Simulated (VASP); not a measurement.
# YTe (Fm-3m) in VASP: a series of runs

YTe is run at these levels: r2SCAN; tasks: single point, relaxation of cell and atoms.

Program: VASP 6.6.1. These are calculated values, not measurements. Logs are shortened: lines on timing, memory, paths and dates and some standing lists are left out, and cuts for length are marked.

### 1 The cell of the first run

The structure is cubic, space group Fm-3m (No. 225). The conventional cell has a = 6.165 Å, b = 6.165 Å, c = 6.165 Å, α = 90.00°, β = 90.00°, γ = 90.00°. Y (site symmetry m-3m) has 6 Te at 3.08 Å within 4.1 Å. Te (site symmetry m-3m) has 6 Y at 3.08 Å within 4.1 Å.

### 2 Single point, r2SCAN

Input file POSCAR:

```
YTe
1.0
    0.0000000000      3.0827438456      3.0827438456
    3.0827438456      0.0000000000      3.0827438456
    3.0827438456      3.0827438456      0.0000000000
Y Te
1 1
Direct
    0.5000000000      0.5000000000      0.5000000000
    0.0000000000      0.0000000000      0.0000000000
```

Input file INCAR.step1:

```
ALGO = Normal
EDIFF = 1E-4
ENCUT = 520
GGA = PE
ISMEAR = -1
LASPH = True
LCHARG = False
LREAL = False
LWAVE = True
NBANDS = 16
NELM = 60
PREC = Accurate
SIGMA = 0.08
```

Input file INCAR.step2:

```
ALGO = Normal
EDIFF = 1E-6
ENCUT = 520
ISIF = 2
ISMEAR = -1
ISTART = 1
LASPH = True
LCHARG = False
LMIXTAU = True
LREAL = False
LWAVE = False
METAGGA = R2SCAN
NBANDS = 16
NELM = 60
PREC = Accurate
SIGMA = 0.08
```

Input file KPOINTS:

```
k-points
0
Gamma
  12 12 12
```

Potentials or basis: VASP PAW PBE potentials, release 64 (Y_sv, Te).

The run is started by

```bash
$ cat potpaw_PBE.64/Y_sv/POTCAR potpaw_PBE.64/Te/POTCAR > POTCAR
$ cp INCAR.step1 INCAR
$ mpirun -np 1 vasp_std > vasp.out
$ cp INCAR.step2 INCAR
$ mpirun -np 1 vasp_std > vasp.out
```

OUTCAR:

```text
EDIFF = 1E-6
   ENCUT = 520
   ISIF = 2
   ISMEAR = -1
   ISTART = 1
   LASPH = True
   LREAL = False
   METAGGA = R2SCAN
   NELM = 60
   PREC = Accurate

 ion  position               nearest neighbor table
   1  0.500  0.500  0.500-   2 3.08   2 3.08   2 3.08   2 3.08   2 3.08   2 3.08
   2  0.000  0.000  0.000-   1 3.08   1 3.08   1 3.08   1 3.08   1 3.08   1 3.08

  LATTYP: Found a face centered cubic cell.
 ALAT       =     6.1654876912

  Lattice vectors:

 A1 = (   0.0000000000,   3.0827438456,   3.0827438456)
 A2 = (   3.0827438456,   0.0000000000,   3.0827438456)
 A3 = (   3.0827438456,   3.0827438456,   0.0000000000)

Analysis of symmetry for initial positions (statically):
=====================================================================
 Subroutine PRICEL returns:
 Original cell was already a primitive cell.

 Routine SETGRP: Setting up the symmetry group for a
 face centered cubic supercell.

 Subroutine GETGRP returns: Found 48 space group operations
 (whereof 48 operations were pure point group operations)
 out of a pool of 48 trial point group operations.

The static configuration has the point symmetry O_h .

Analysis of symmetry for dynamics (positions and initial velocities):
=====================================================================
 Subroutine PRICEL returns:
 Original cell was already a primitive cell.

 Routine SETGRP: Setting up the symmetry group for a
 face centered cubic supercell.

 Subroutine GETGRP returns: Found 48 space group operations
 (whereof 48 operations were pure point group operations)
 out of a pool of 48 trial point group operations.

The dynamic configuration has the point symmetry O_h .

 Subroutine INISYM returns: Found 48 space group operations
 (whereof 48 operations are pure point group operations),
 and found     1 'primitive' translations

----------------------------------------------------------------------------------------

                                     Primitive cell

  volume of cell :      58.5925

  direct lattice vectors                    reciprocal lattice vectors
     0.000000000  3.082743846  3.082743846    -0.162193171  0.162193171  0.162193171
     3.082743846  0.000000000  3.082743846     0.162193171 -0.162193171  0.162193171
     3.082743846  3.082743846  0.000000000     0.162193171  0.162193171 -0.162193171

  length of vectors
     4.359658156  4.359658156  4.359658156     0.280926813  0.280926813  0.280926813

  position of ions in fractional coordinates (direct lattice)
     0.500000000  0.500000000  0.500000000
     0.000000000  0.000000000  0.000000000

  ion indices of the primitive-cell ions
   primitive index   ion index
                 1           1
                 2           2

----------------------------------------------------------------------------------------

 KPOINTS: k-points

Automatic generation of k-mesh.
 Grid dimensions read from file:
 generate k-points for:   12   12   12

 Generating k-lattice:

  Cartesian coordinates                     Fractional coordinates (reciprocal lattice)
    -0.013516098  0.013516098  0.013516098     0.083333333  0.000000000  0.000000000
     0.013516098 -0.013516098  0.013516098     0.000000000  0.083333333  0.000000000
     0.013516098  0.013516098 -0.013516098     0.000000000  0.000000000  0.083333333

  Length of vectors
     0.023410568  0.023410568  0.023410568

  Shift w.r.t. Gamma in fractional coordinates (k-lattice)
     0.000000000  0.000000000  0.000000000

 Subroutine IBZKPT returns following result:
 ===========================================

 Found     72 irreducible k-points:

 Following reciprocal coordinates:
            Coordinates               Weight
  0.000000  0.000000  0.000000      1.000000
  0.083333  0.000000  0.000000      8.000000
  0.166667  0.000000  0.000000      8.000000
  0.250000  0.000000  0.000000      8.000000
  0.333333  0.000000  0.000000      8.000000
  0.416667  0.000000  0.000000      8.000000
[... 16 lines left out ...]
  0.500000  0.166667  0.000000     24.000000
 -0.416667  0.166667  0.000000     24.000000
 [... further k-points ...]
   k-points           NKPTS =     72   k-points in BZ     NKDIM =     72   number of bands    NBANDS=     16
   number of dos      NEDOS =    301   number of ions     NIONS =      2
   total plane-waves  NPLWV =  32768
   dimension x,y,z NGX =    32 NGY =   32 NGZ =   32
   dimension x,y,z NGXF=    64 NGYF=   64 NGZF=   64
   ions per type =               1   1
   NGX,Y,Z   is equivalent  to a cutoff of  12.20, 12.20, 12.20 a.u.
   NGXF,Y,Z  is equivalent  to a cutoff of  24.40, 24.40, 24.40 a.u.
 SYSTEM =  unknown system
   PREC   = accura    normal or accurate (medium, high low for compatibility)
   ISTART =      1    job   : 0-new  1-cont  2-samecut
   ICHARG =      0    charge: 1-file 2-atom 10-const
   ISPIN  =      1    spin polarized calculation?
   LNONCOLLINEAR =      F non collinear calculations
   LSORBIT =      F    spin-orbit coupling
   LASPH  =      T    aspherical Exc in radial PAW
   ENCUT  =  520.0 eV  38.22 Ry    6.18 a.u.   8.11  8.11  8.11*2*pi/ulx,y,z
   NELM   =     60;   NELMIN=  2; NELMDL=  0     # of ELM steps
   EDIFF  = 0.1E-05   stopping-criterion for ELM
   LREAL  =      F    real-space projection
   EDIFFG = 0.1E-04   stopping-criterion for IOM
   NSW    =      0    number of steps for IOM
   IBRION =     -1    ionic relax: 0-MD 1-quasi-New 2-CG
   NFREE  =      0    steps in history (QN), initial steepest desc. (CG)
   ISIF   =      2    stress and relaxation
   ISYM   =      2    0-nonsym 1-usesym 2-fastsym
   POTIM  = 0.5000    time-step for ionic-motion
   TEBEG  =    0.0;   TEEND  =   0.0 temperature during run
   PSTRESS=    0.0 pullay stress
   NELECT =      17.0000    total number of electrons
   NUPDOWN=      -1.0000    fix difference up-down
   EMIN   =  10.00;   EMAX   =-10.00  energy-range for DOS
   EFERMI =   0.00;   METHOD = LEGACY
   ISMEAR =    -1;   SIGMA  =   0.08  broadening in eV -4-tet -1-fermi 0-gaus
   EFERMI_NEDOS =   21; number of points for ismear=-14 and -15
   IALGO  =     38    algorithm
   IMIX   =      4    mixing-type and parameters
     AMIX     =   0.40;   BMIX     =  1.00
     AMIX_MAG =   1.60;   BMIX_MAG =  1.00
  volume/ion in A,a.u.               =      29.30       197.70
  Fermi-wavevector in a.u.,A,eV,Ry     =   1.083786  2.048059 15.981308  1.174593
  Thomas-Fermi vector in A             =   2.219861
   LORBIT       =      0    0 simple, 1 ext, 2 COOP (PROOUT), +10 PAW based schemes
   METAGGA = R2SCAN    functional components
   LHFCALC =     F    Hartree Fock is set to
   AEXX    =    0.0000 exact exchange contribution
   IVDW    =     0    specifies the selected vdW correction
   LEPSILON=     F    determine dielectric tensor
   LRPA    =     F    only Hartree local field effects (RPA)
 non-spin polarized calculation
  energy-cutoff  :      520.00
  volume of cell :       58.59
 maximum number of plane-waves:      1604
   NGX = 17   NGY = 17   NGZ = 17

 number of electron      17.0000000 magnetization

 Free energy of the ion-electron system (eV)
  ---------------------------------------------------
  ext. energy  EPLUGINS =         0.00000000
  ---------------------------------------------------
  free energy    TOTEN  =       -48.76893804 eV

  energy without entropy =      -48.74749572  energy(sigma->0) =      -48.75821688

 E-fermi :   6.9795     XC(G=0): -10.2235

 val. band max:        6.9725864148   @ k =  -0.0833   0.0833   0.0000
 cond. band min:       7.0145786203   @ k =   0.1667   0.0000   0.0000
 fundamental gap:      0.0419922055
 Fermi energy:         6.9794873798

 k-point     1 :       0.0000    0.0000    0.0000
  band No.  band energies     occupation
      1     -38.6916      2.00000
      2     -18.0196      2.00000
      3     -18.0196      2.00000
      4     -18.0196      2.00000
      5      -6.9227      2.00000
      6       4.2915      2.00000
[... 8 lines left out ...]
     15      12.5564      0.00000
     16      17.0582      0.00000

 k-point     2 :       0.0833    0.0000    0.0000
  band No.  band energies     occupation
      1     -38.6912      2.00000
      2     -18.0282      2.00000
      3     -18.0199      2.00000
      4     -18.0199      2.00000
      5      -6.8617      2.00000
      6       3.8160      2.00000
[... 8 lines left out ...]
     15      12.7828      0.00000
     16      16.0749      0.00000

 k-point     3 :       0.1667    0.0000    0.0000
  band No.  band energies     occupation
      1     -38.6901      2.00000
      2     -18.0514      2.00000
      3     -18.0209      2.00000
      4     -18.0209      2.00000
      5      -6.6888      2.00000
      6       2.8625      2.00000
[... 8 lines left out ...]
     15      13.2426      0.00000
     16      15.0839      0.00000

 k-point     4 :       0.2500    0.0000    0.0000
  band No.  band energies     occupation
      1     -38.6886      2.00000
      2     -18.0828      2.00000
      3     -18.0221      2.00000
      4     -18.0221      2.00000
      5      -6.4342      2.00000
      6       1.8799      2.00000
[... 8 lines left out ...]
     15      13.2789      0.00000
     16      14.3356      0.00000
[... 324 lines left out ...]
 k-point    22 :       0.4167    0.1667    0.0000
  band No.  band energies     occupation
      1     -38.6859      2.00000
      2     -18.1139      2.00000
      3     -18.0364      2.00000
      4     -18.0349      2.00000
      5      -6.0524      2.00000
      6       0.9815      2.00000
[... 8 lines left out ...]
     15      12.4128      0.00000
     16      13.5062      0.00000

 k-point    23 :       0.5000    0.1667    0.0000
  band No.  band energies     occupation
      1     -38.6851      2.00000
      2     -18.1277      2.00000
      3     -18.0415      2.00000
      4     -18.0328      2.00000
      5      -5.9019      2.00000
      6       0.6836      2.00000
[... 8 lines left out ...]
     15      12.5084      0.00000
     16      13.4216      0.00000

 k-point    24 :      -0.4167    0.1667    0.0000
  band No.  band energies     occupation
      1     -38.6850      2.00000
      2     -18.1293      2.00000
      3     -18.0459      2.00000
      4     -18.0291      2.00000
      5      -5.8684      2.00000
      6       0.6144      2.00000
[... 8 lines left out ...]
     15      13.0051      0.00000
     16      13.3499      0.00000

 [... further k-points ...]

------------------------ aborting loop because EDIFF is reached ----------------------------------------

  FORCE on cell =-STRESS in cart. coord.  units (eV):
  Direction    XX          YY          ZZ          XY          YZ          ZX
  --------------------------------------------------------------------------------------
  -------------------------------------------------------------------------------------
  Total        0.0070190      0.0070190      0.0070190     -0.0000000     -0.0000000      0.0000000
  in kB        0.1919308      0.1919308      0.1919308     -0.0000000     -0.0000000      0.0000000
  external PRESSURE =       0.1919308 kB  Pullay stress =       0.0000000 kB

 VOLUME and BASIS-vectors are now :
 -----------------------------------------------------------------------------
  energy-cutoff  :      520.00
  volume of cell :       58.59
      direct lattice vectors                 reciprocal lattice vectors
     0.000000000  3.082743846  3.082743846    -0.162193171  0.162193171  0.162193171
     3.082743846  0.000000000  3.082743846     0.162193171 -0.162193171  0.162193171
     3.082743846  3.082743846  0.000000000     0.162193171  0.162193171 -0.162193171

 POSITION                                       TOTAL-FORCE (eV/Angst)
 -----------------------------------------------------------------------------------
      3.08274      3.08274      3.08274         0.000000     -0.000000      0.000000
      0.00000      0.00000      0.00000         0.000000      0.000000      0.000000
 -----------------------------------------------------------------------------------
    total drift:                                0.000000     -0.000000      0.000000

  FREE ENERGIE OF THE ION-ELECTRON SYSTEM (eV)
  ---------------------------------------------------
  free  energy   TOTEN  =       -48.7689380414 eV

  energy  without entropy=      -48.7474957218  energy(sigma->0) =      -48.75821688
```

Wall time 1.8 min (1 thread of Intel Xeon 6975P-C (Granite Rapids), shared host); peak memory 0.24 GiB.

Results:

| Item | Value |
| --- | --- |
| Free energy | -48.7689 eV |
| Pressure | 0.0 GPa |
| Band gap on the k mesh | zero (an odd number of electrons rules out a gap without spin polarisation) |

Levels at points of the mesh, in eV from the Fermi level:
```tsv
k point	band 5	band 6	band 7	band 8	band 9	band 10	band 11	band 12	band 13	band 14
(0.00, 0.00, 0.00)	-13.90	-2.69	-2.69	-2.69	-0.28	-0.28	-0.28	0.29	0.29	1.69
(0.50, 0.00, 0.00)	-12.81	-6.70	-4.54	-4.54	1.63	1.78	1.78	1.95	4.50	4.50
(0.50, 0.50, 0.00)	-13.07	-5.60	-3.83	-3.83	-1.90	1.21	1.56	2.53	2.53	3.27
```

Caveat: the PAW data sets were made with another functional, which shifts forces and pressure a little; spin-orbit coupling is left out, which moves the levels of the heavy elements; an odd number of electrons without spin polarisation forces a metal; a magnetic or distorted state may lie lower.

(Continued in part 2 of 2.)

The gap in the log of VASP goes by the Fermi energy; the results here count the filled bands.